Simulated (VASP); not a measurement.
# TaRu (P4/mmm) in VASP: a series of runs

TaRu is run at these levels: PBEsol; tasks: single point.

Program: VASP 6.6.1. These are calculated values, not measurements. Logs are shortened: lines on timing, memory, paths and dates and some standing lists are left out, and cuts for length are marked.

## 1. The cell of the first run

The structure is tetragonal, space group P4/mmm (No. 123). Conventional cell: a = 3.053 Å, b = 3.053 Å, c = 3.389 Å, α = 90.00°, β = 90.00°, γ = 90.00°. Within 3.6 Å of Ta (site symmetry 4/mmm) lie 8 Ru at 2.74 Å and 6 Ta at 3.05 to 3.39 Å. Within 3.6 Å of Ru (site symmetry 4/mmm) lie 8 Ta at 2.74 Å and 6 Ru at 3.05 to 3.39 Å.

## 2. Single point, PBEsol

INCAR

```
SYSTEM = TaRu
ALGO = Normal
EDIFF = 1E-6
ENCUT = 500
GGA = PS
GGA_COMPAT = .FALSE.
ISIF = 2
ISMEAR = 1
LASPH = .TRUE.
LCHARG = .TRUE.
LELF = .TRUE.
LREAL = .FALSE.
LVHAR = .TRUE.
LWAVE = .FALSE.
NBANDS = 20
NELM = 120
PREC = Accurate
SIGMA = 0.15
```

KPOINTS

```
k-points
0
G
  3 3 3
  0 0 0
```

POSCAR

```
TaRu
1.0
    3.0530000000      0.0000000000      0.0000000000
    0.0000000000      3.0530000000      0.0000000000
    0.0000000000      0.0000000000      3.3890000000
Ta Ru
1 1
Direct
    0.5000000000      0.5000000000      0.5000000000
    0.0000000000      0.0000000000      0.0000000000
```

Potentials or basis: VASP PAW PBE potentials, release 64 (Ta_pv, Ru_pv).

Command:

```sh
$ cat potpaw_PBE.64/Ta_pv/POTCAR potpaw_PBE.64/Ru_pv/POTCAR > POTCAR
$ mpirun -np 1 vasp_std > vasp.out
```

OUTCAR:

```text
SYSTEM = TaRu
   EDIFF = 1E-6
   ENCUT = 500
   GGA = PS
   ISIF = 2
   ISMEAR = 1
   LASPH = .TRUE.
   LREAL = .FALSE.
   NELM = 120
   PREC = Accurate

 ion  position               nearest neighbor table
   1  0.500  0.500  0.500-   2 2.74   2 2.74   2 2.74   2 2.74   2 2.74   2 2.74   2 2.74   2 2.74

   2  0.000  0.000  0.000-   1 2.74   1 2.74   1 2.74   1 2.74   1 2.74   1 2.74   1 2.74   1 2.74

  LATTYP: Found a simple tetragonal cell.
 ALAT       =     3.0530000000
 C/A-ratio  =     1.1100556829

  Lattice vectors:

 A1 = (   3.0530000000,   0.0000000000,   0.0000000000)
 A2 = (   0.0000000000,   3.0530000000,   0.0000000000)
 A3 = (   0.0000000000,   0.0000000000,   3.3890000000)

Analysis of symmetry for initial positions (statically):
=====================================================================
 Subroutine PRICEL returns:
 Original cell was already a primitive cell.

 Routine SETGRP: Setting up the symmetry group for a
 simple tetragonal supercell.

 Subroutine GETGRP returns: Found 16 space group operations
 (whereof 16 operations were pure point group operations)
 out of a pool of 16 trial point group operations.

The static configuration has the point symmetry D_4h.

Analysis of symmetry for dynamics (positions and initial velocities):
=====================================================================
 Subroutine PRICEL returns:
 Original cell was already a primitive cell.

 Routine SETGRP: Setting up the symmetry group for a
 simple tetragonal supercell.

 Subroutine GETGRP returns: Found 16 space group operations
 (whereof 16 operations were pure point group operations)
 out of a pool of 16 trial point group operations.

The dynamic configuration has the point symmetry D_4h.

 Subroutine INISYM returns: Found 16 space group operations
 (whereof 16 operations are pure point group operations),
 and found     1 'primitive' translations

----------------------------------------------------------------------------------------

                                     Primitive cell

  volume of cell :      31.5882

  direct lattice vectors                    reciprocal lattice vectors
     3.053000000  0.000000000  0.000000000     0.327546675  0.000000000  0.000000000
     0.000000000  3.053000000  0.000000000     0.000000000  0.327546675  0.000000000
     0.000000000  0.000000000  3.389000000     0.000000000  0.000000000  0.295072293

  length of vectors
     3.053000000  3.053000000  3.389000000     0.327546675  0.327546675  0.295072293

  position of ions in fractional coordinates (direct lattice)
     0.500000000  0.500000000  0.500000000
     0.000000000  0.000000000  0.000000000

  ion indices of the primitive-cell ions
   primitive index   ion index
                 1           1
                 2           2

----------------------------------------------------------------------------------------

 KPOINTS: k-points

Automatic generation of k-mesh.
 Grid dimensions read from file:
 generate k-points for:    3    3    3

 Generating k-lattice:

  Cartesian coordinates                     Fractional coordinates (reciprocal lattice)
     0.109182225  0.000000000  0.000000000     0.333333333  0.000000000  0.000000000
     0.000000000  0.109182225  0.000000000     0.000000000  0.333333333  0.000000000
     0.000000000  0.000000000  0.098357431     0.000000000  0.000000000  0.333333333

  Length of vectors
     0.109182225  0.109182225  0.098357431

  Shift w.r.t. Gamma in fractional coordinates (k-lattice)
     0.000000000  0.000000000  0.000000000

 Subroutine IBZKPT returns following result:
 ===========================================

 Found      6 irreducible k-points:

 Following reciprocal coordinates:
            Coordinates               Weight
  0.000000  0.000000  0.000000      1.000000
  0.333333  0.000000  0.000000      4.000000
  0.333333  0.333333  0.000000      4.000000
  0.000000  0.000000  0.333333      2.000000
  0.333333  0.000000  0.333333      8.000000
  0.333333  0.333333  0.333333      8.000000
   k-points           NKPTS =      6   k-points in BZ     NKDIM =      6   number of bands    NBANDS=     20
   number of dos      NEDOS =    301   number of ions     NIONS =      2
   total plane-waves  NPLWV =  16128
   dimension x,y,z NGX =    24 NGY =   24 NGZ =   28
   dimension x,y,z NGXF=    48 NGYF=   48 NGZF=   56
   ions per type =               1   1
   NGX,Y,Z   is equivalent  to a cutoff of  13.07, 13.07, 13.74 a.u.
   NGXF,Y,Z  is equivalent  to a cutoff of  26.14, 26.14, 27.47 a.u.
 SYSTEM =  TaRu
   PREC   = accura    normal or accurate (medium, high low for compatibility)
   ISTART =      0    job   : 0-new  1-cont  2-samecut
   ICHARG =      2    charge: 1-file 2-atom 10-const
   ISPIN  =      1    spin polarized calculation?
   LNONCOLLINEAR =      F non collinear calculations
   LSORBIT =      F    spin-orbit coupling
   LASPH  =      T    aspherical Exc in radial PAW
   ENCUT  =  500.0 eV  36.75 Ry    6.06 a.u.   5.57  5.57  6.18*2*pi/ulx,y,z
   NELM   =    120;   NELMIN=  2; NELMDL= -5     # of ELM steps
   EDIFF  = 0.1E-05   stopping-criterion for ELM
   LREAL  =      F    real-space projection
   EDIFFG = 0.1E-04   stopping-criterion for IOM
   NSW    =      0    number of steps for IOM
   IBRION =     -1    ionic relax: 0-MD 1-quasi-New 2-CG
   NFREE  =      0    steps in history (QN), initial steepest desc. (CG)
   ISIF   =      2    stress and relaxation
   ISYM   =      2    0-nonsym 1-usesym 2-fastsym
   POTIM  = 0.5000    time-step for ionic-motion
   TEBEG  =    0.0;   TEEND  =   0.0 temperature during run
   PSTRESS=    0.0 pullay stress
   NELECT =      25.0000    total number of electrons
   NUPDOWN=      -1.0000    fix difference up-down
   EMIN   =  10.00;   EMAX   =-10.00  energy-range for DOS
   EFERMI =   0.00;   METHOD = LEGACY
   ISMEAR =     1;   SIGMA  =   0.15  broadening in eV -4-tet -1-fermi 0-gaus
   EFERMI_NEDOS =   21; number of points for ismear=-14 and -15
   IALGO  =     38    algorithm
   IMIX   =      4    mixing-type and parameters
     AMIX     =   0.40;   BMIX     =  1.00
     AMIX_MAG =   1.60;   BMIX_MAG =  1.00
  volume/ion in A,a.u.               =      15.79       106.58
  Fermi-wavevector in a.u.,A,eV,Ry     =   1.514304  2.861620 31.199751  2.293117
  Thomas-Fermi vector in A             =   2.623980
   LORBIT       =      0    0 simple, 1 ext, 2 COOP (PROOUT), +10 PAW based schemes
   GGA     = PS    functional components
   LHFCALC =     F    Hartree Fock is set to
   AEXX    =    0.0000 exact exchange contribution
   IVDW    =     0    specifies the selected vdW correction
   LEPSILON=     F    determine dielectric tensor
   LRPA    =     F    only Hartree local field effects (RPA)
 non-spin polarized calculation
 Methfessel and Paxton  Order N= 1 SIGMA  =   0.15
  energy-cutoff  :      500.00
  volume of cell :       31.59
 maximum number of plane-waves:       812
 NGX is ok and might be reduce to    24
   NGX = 11   NGY = 11   NGZ = 13

 number of electron      25.0000007 magnetization

 Free energy of the ion-electron system (eV)
  ---------------------------------------------------
  ext. energy  EPLUGINS =         0.00000000
  ---------------------------------------------------
  free energy    TOTEN  =       -23.48966669 eV

  energy without entropy =      -23.48937765  energy(sigma->0) =      -23.48957035

 E-fermi :   9.0553     XC(G=0): -13.4074

 val. band max:        8.9574448700   @ k =   0.3333   0.0000   0.3333
 cond. band min:       9.3554949111   @ k =   0.3333   0.0000   0.0000
 fundamental gap:      0.3980500412
 Fermi energy:         9.0552554615

 k-point     1 :       0.0000    0.0000    0.0000
  band No.  band energies     occupation
      1     -33.8899      2.00000
      2     -33.6176      2.00000
      3     -33.6176      2.00000
      4     -25.6321      2.00000
      5     -25.5366      2.00000
      6     -25.5366      2.00000
[... 12 lines left out ...]
     19      18.5438      0.00000
     20      18.5438      0.00000

 k-point     2 :       0.3333    0.0000    0.0000
  band No.  band energies     occupation
      1     -33.8680      2.00000
      2     -33.7309      2.00000
      3     -33.6010      2.00000
      4     -25.8943      2.00000
      5     -25.6291      2.00000
      6     -25.5235      2.00000
[... 12 lines left out ...]
     19      19.5941      0.00000
     20      22.3105      0.00000

 k-point     3 :       0.3333    0.3333    0.0000
  band No.  band energies     occupation
      1     -33.8530      2.00000
      2     -33.7332      2.00000
      3     -33.7244      2.00000
      4     -25.8489      2.00000
      5     -25.8187      2.00000
      6     -25.6002      2.00000
[... 12 lines left out ...]
     19      19.5542      0.00000
     20      19.7097      0.00000

 k-point     4 :       0.0000    0.0000    0.3333
  band No.  band energies     occupation
      1     -33.9170      2.00000
      2     -33.6086      2.00000
      3     -33.6086      2.00000
      4     -25.7815      2.00000
      5     -25.5456      2.00000
      6     -25.5456      2.00000
[... 12 lines left out ...]
     19      19.5957      0.00000
     20      22.3103      0.00000

 k-point     5 :       0.3333    0.0000    0.3333
  band No.  band energies     occupation
      1     -33.9168      2.00000
      2     -33.7396      2.00000
      3     -33.5959      2.00000
      4     -25.8571      2.00000
      5     -25.7188      2.00000
      6     -25.5172      2.00000
[... 12 lines left out ...]
     19      18.9484      0.00000
     20      19.5977      0.00000

 k-point     6 :       0.3333    0.3333    0.3333
  band No.  band energies     occupation
      1     -33.8982      2.00000
      2     -33.7232      2.00000
      3     -33.7185      2.00000
      4     -25.8405      2.00000
      5     -25.8344      2.00000
      6     -25.7036      2.00000
[... 12 lines left out ...]
     19      19.5961      0.00000
     20      19.8011      0.00000

------------------------ aborting loop because EDIFF is reached ----------------------------------------

  FORCE on cell =-STRESS in cart. coord.  units (eV):
  Direction    XX          YY          ZZ          XY          YZ          ZX
  --------------------------------------------------------------------------------------
  -------------------------------------------------------------------------------------
  Total       -0.0293068     -0.0293068     -3.4353532      0.0000000     -0.0000000      0.0000000
  in kB       -1.4864637     -1.4864637   -174.2435868      0.0000000     -0.0000000      0.0000000
  external PRESSURE =     -59.0721714 kB  Pullay stress =       0.0000000 kB

 VOLUME and BASIS-vectors are now :
 -----------------------------------------------------------------------------
  energy-cutoff  :      500.00
  volume of cell :       31.59
      direct lattice vectors                 reciprocal lattice vectors
     3.053000000  0.000000000  0.000000000     0.327546675  0.000000000  0.000000000
     0.000000000  3.053000000  0.000000000     0.000000000  0.327546675  0.000000000
     0.000000000  0.000000000  3.389000000     0.000000000  0.000000000  0.295072293

 POSITION                                       TOTAL-FORCE (eV/Angst)
 -----------------------------------------------------------------------------------
      1.52650      1.52650      1.69450         0.000000      0.000000      0.000000
      0.00000      0.00000      0.00000         0.000000      0.000000      0.000000
 -----------------------------------------------------------------------------------
    total drift:                                0.000000      0.000000     -0.000000

  FREE ENERGIE OF THE ION-ELECTRON SYSTEM (eV)
  ---------------------------------------------------
  free  energy   TOTEN  =       -23.4896666934 eV

  energy  without entropy=      -23.4893776526  energy(sigma->0) =      -23.48957035
```

Wall time 6 s (1 thread of AMD EPYC 7R13 (Zen 3), shared host); peak memory 0.1 GiB.

What came out:

```
Free energy            : -23.4897 eV
Pressure               : -5.9 GPa
Band gap on the k mesh : zero (an odd number of electrons rules out a gap without spin polarisation)
```

Levels at points of the mesh, in eV from the Fermi level:
```tsv
k point	band 8	band 9	band 10	band 11	band 12	band 13	band 14	band 15	band 16	band 17
(0.00, 0.00, 0.00)	-5.76	-5.45	-2.26	-2.26	-1.30	0.60	1.86	4.43	4.56	4.56
```

Caveat: the k points lie up to 0.69 Å⁻¹ apart, too coarse for converged energies and pressures of a metal; the PAW data sets were made with another functional, which shifts forces and pressure a little; spin-orbit coupling is left out, which moves the levels of the heavy elements.

## 3. Single point, PBEsol

INCAR

```
ALGO = Normal
EDIFF = 1E-6
ENCUT = 500
GGA = PS
GGA_COMPAT = False
ISIF = 2
ISMEAR = 1
LASPH = True
LCHARG = True
LELF = True
LREAL = False
LVHAR = True
LWAVE = False
NBANDS = 20
NELM = 120
PREC = Accurate
SIGMA = 0.15
```

KPOINTS

```
k-points
0
Gamma
  4 4 4
```

POSCAR is that of step 2.

Potentials or basis: VASP PAW PBE potentials, release 64 (Ta_pv, Ru_pv).

Command:

```sh
$ cat potpaw_PBE.64/Ta_pv/POTCAR potpaw_PBE.64/Ru_pv/POTCAR > POTCAR
$ mpirun -np 1 vasp_std > vasp.out
```

OUTCAR:

```text
EDIFF = 1E-6
   ENCUT = 500
   GGA = PS
   ISIF = 2
   ISMEAR = 1
   LASPH = True
   LREAL = False
   NELM = 120
   PREC = Accurate

 ion  position               nearest neighbor table
   1  0.500  0.500  0.500-   2 2.74   2 2.74   2 2.74   2 2.74   2 2.74   2 2.74   2 2.74   2 2.74

   2  0.000  0.000  0.000-   1 2.74   1 2.74   1 2.74   1 2.74   1 2.74   1 2.74   1 2.74   1 2.74

  LATTYP: Found a simple tetragonal cell.
 ALAT       =     3.0530000000
 C/A-ratio  =     1.1100556829

[... 596 lines left out ...]

  FORCE on cell =-STRESS in cart. coord.  units (eV):
  Direction    XX          YY          ZZ          XY          YZ          ZX
  --------------------------------------------------------------------------------------
  -------------------------------------------------------------------------------------
  Total       -1.9728878     -1.9728878      0.4260189      0.0000000      0.0000000      0.0000000
  in kB     -100.0662905   -100.0662905     21.6079831      0.0000000      0.0000000      0.0000000
  external PRESSURE =     -59.5081993 kB  Pullay stress =       0.0000000 kB

 VOLUME and BASIS-vectors are now :
 -----------------------------------------------------------------------------
  energy-cutoff  :      500.00
  volume of cell :       31.59
      direct lattice vectors                 reciprocal lattice vectors
     3.053000000  0.000000000  0.000000000     0.327546675  0.000000000  0.000000000
     0.000000000  3.053000000  0.000000000     0.000000000  0.327546675  0.000000000
     0.000000000  0.000000000  3.389000000     0.000000000  0.000000000  0.295072293

 POSITION                                       TOTAL-FORCE (eV/Angst)
 -----------------------------------------------------------------------------------
      1.52650      1.52650      1.69450         0.000000      0.000000      0.000000
      0.00000      0.00000      0.00000         0.000000      0.000000      0.000000
 -----------------------------------------------------------------------------------
    total drift:                                0.000000      0.000000     -0.000000

  FREE ENERGIE OF THE ION-ELECTRON SYSTEM (eV)
  ---------------------------------------------------
  free  energy   TOTEN  =       -23.3091605036 eV

  energy  without entropy=      -23.3029545639  energy(sigma->0) =      -23.30709186
```

OSZICAR:

```text
N       E                     dE             d eps       ncg     rms          rms(c)
DAV:   1     0.226961156708E+03    0.22696E+03   -0.13866E+04   720   0.125E+03
DAV:   2    -0.190627907979E+02   -0.24602E+03   -0.24031E+03   768   0.395E+02
DAV:   3    -0.245497625574E+02   -0.54870E+01   -0.54200E+01   856   0.602E+01
DAV:   4    -0.245912828944E+02   -0.41520E-01   -0.41475E-01   860   0.520E+00
DAV:   5    -0.245920193630E+02   -0.73647E-03   -0.73632E-03   896   0.613E-01    0.188E+01
DAV:   6    -0.235638904359E+02    0.10281E+01   -0.20391E+00   824   0.125E+01    0.743E+00
DAV:   7    -0.235033656067E+02    0.60525E-01   -0.19689E+00   784   0.756E+00    0.439E+00
DAV:   8    -0.233134005754E+02    0.18997E+00   -0.87364E-01   804   0.570E+00    0.854E-01
DAV:   9    -0.233096236933E+02    0.37769E-02   -0.12735E-02   852   0.736E-01    0.294E-01
DAV:  10    -0.233091654446E+02    0.45825E-03   -0.18124E-03   864   0.321E-01    0.683E-02
DAV:  11    -0.233091630365E+02    0.24081E-05   -0.60682E-05   852   0.542E-02    0.217E-02
DAV:  12    -0.233091609385E+02    0.20980E-05   -0.92572E-06   852   0.167E-02    0.668E-03
DAV:  13    -0.233091605036E+02    0.43488E-06   -0.84380E-07   500   0.697E-03
   1 F= -.23309161E+02 E0= -.23307092E+02  d E =-.620594E-02
```

stdout:

```text
POSCAR found type information on POSCAR TaRu
 POSCAR found :  2 types and       2 ions
 scaLAPACK will be used
 -----------------------------------------------------------------------------
|                                                                             |
|                                                                             |
|     You enforced a specific xc type in the INCAR file but a different       |
|     I HOPE YOU KNOW WHAT YOU ARE DOING!                                     |
|                                                                             |
 -----------------------------------------------------------------------------

 LDA part: xc-table for (Slater+PW92), standard interpolation
 POSCAR, INCAR and KPOINTS ok, starting setup
 FFT: planning ... GRIDC
 FFT: planning ... GRID_SOFT
 FFT: planning ... GRID
 WAVECAR not read
 entering main loop
```

Wall time 10 s (1 thread of AMD EPYC 7R13 (Zen 3), shared host); peak memory 0.11 GiB.

Results:

```
Free energy            : -23.3092 eV
Pressure               : -6.0 GPa
Band gap on the k mesh : zero (an odd number of electrons rules out a gap without spin polarisation)
```

Caveat: the k points lie up to 0.51 Å⁻¹ apart, too coarse for converged energies and pressures of a metal; the PAW data sets were made with another functional, which shifts forces and pressure a little; spin-orbit coupling is left out, which moves the levels of the heavy elements.

## 4. Single point, PBEsol

INCAR

```
  PREC = Accurate
  ENCUT = 500
  EDIFF = 1E-6
  ISMEAR = 1
  SIGMA = 0.15
  LREAL = F
  LASPH = T
  NELM = 120
  ALGO = Normal
  ISIF = 2
  LWAVE = F
  LCHARG = T
  GGA = PS
  LELF = T
  LVHAR = T
  NBANDS = 20
  GGA_COMPAT = F
```

KPOINTS

```
regular mesh
0
Gamma
  5 5 4
```

POSCAR is that of step 3.

Command:

```sh
$ cat potpaw_PBE.64/Ta_pv/POTCAR potpaw_PBE.64/Ru_pv/POTCAR > POTCAR
$ mpirun -np 1 vasp_std > vasp.out
```

Wall time 11 s (1 thread of AMD EPYC 7R13 (Zen 3), shared host); peak memory 0.11 GiB.

Results (log left out):

```yaml
Free_energy: -23.3202 eV
Pressure: -4.6 GPa
Band_gap_on_the_k_mesh: zero (an odd number of electrons rules out a gap without spin polarisation)
```

Stress tensor (GPa, compression positive):
```
-5.93  0.00  0.00
 0.00 -5.93  0.00
 0.00  0.00 -1.97
```

Levels at points of the mesh, in eV from the Fermi level:
```
           k point  band 8  band 9  band 10  band 11  band 12  band 13  band 14  band 15  band 16  band 17
(0.00, 0.00, 0.00)   -5.77   -5.57    -2.26    -2.26    -1.42     0.50     1.87     4.37     4.50     4.50
(0.00, 0.00, 0.50)   -4.76   -3.81    -2.48    -1.70    -1.70    -0.74     0.17     0.85     0.85     3.09
```

Caveat: the k points lie up to 0.46 Å⁻¹ apart, too coarse for converged energies and pressures of a metal; the PAW data sets were made with another functional, which shifts forces and pressure a little; spin-orbit coupling is left out, which moves the levels of the heavy elements.

(Continued in part 2 of 2.)

The gap in the log of VASP goes by the Fermi energy; the results here count the filled bands.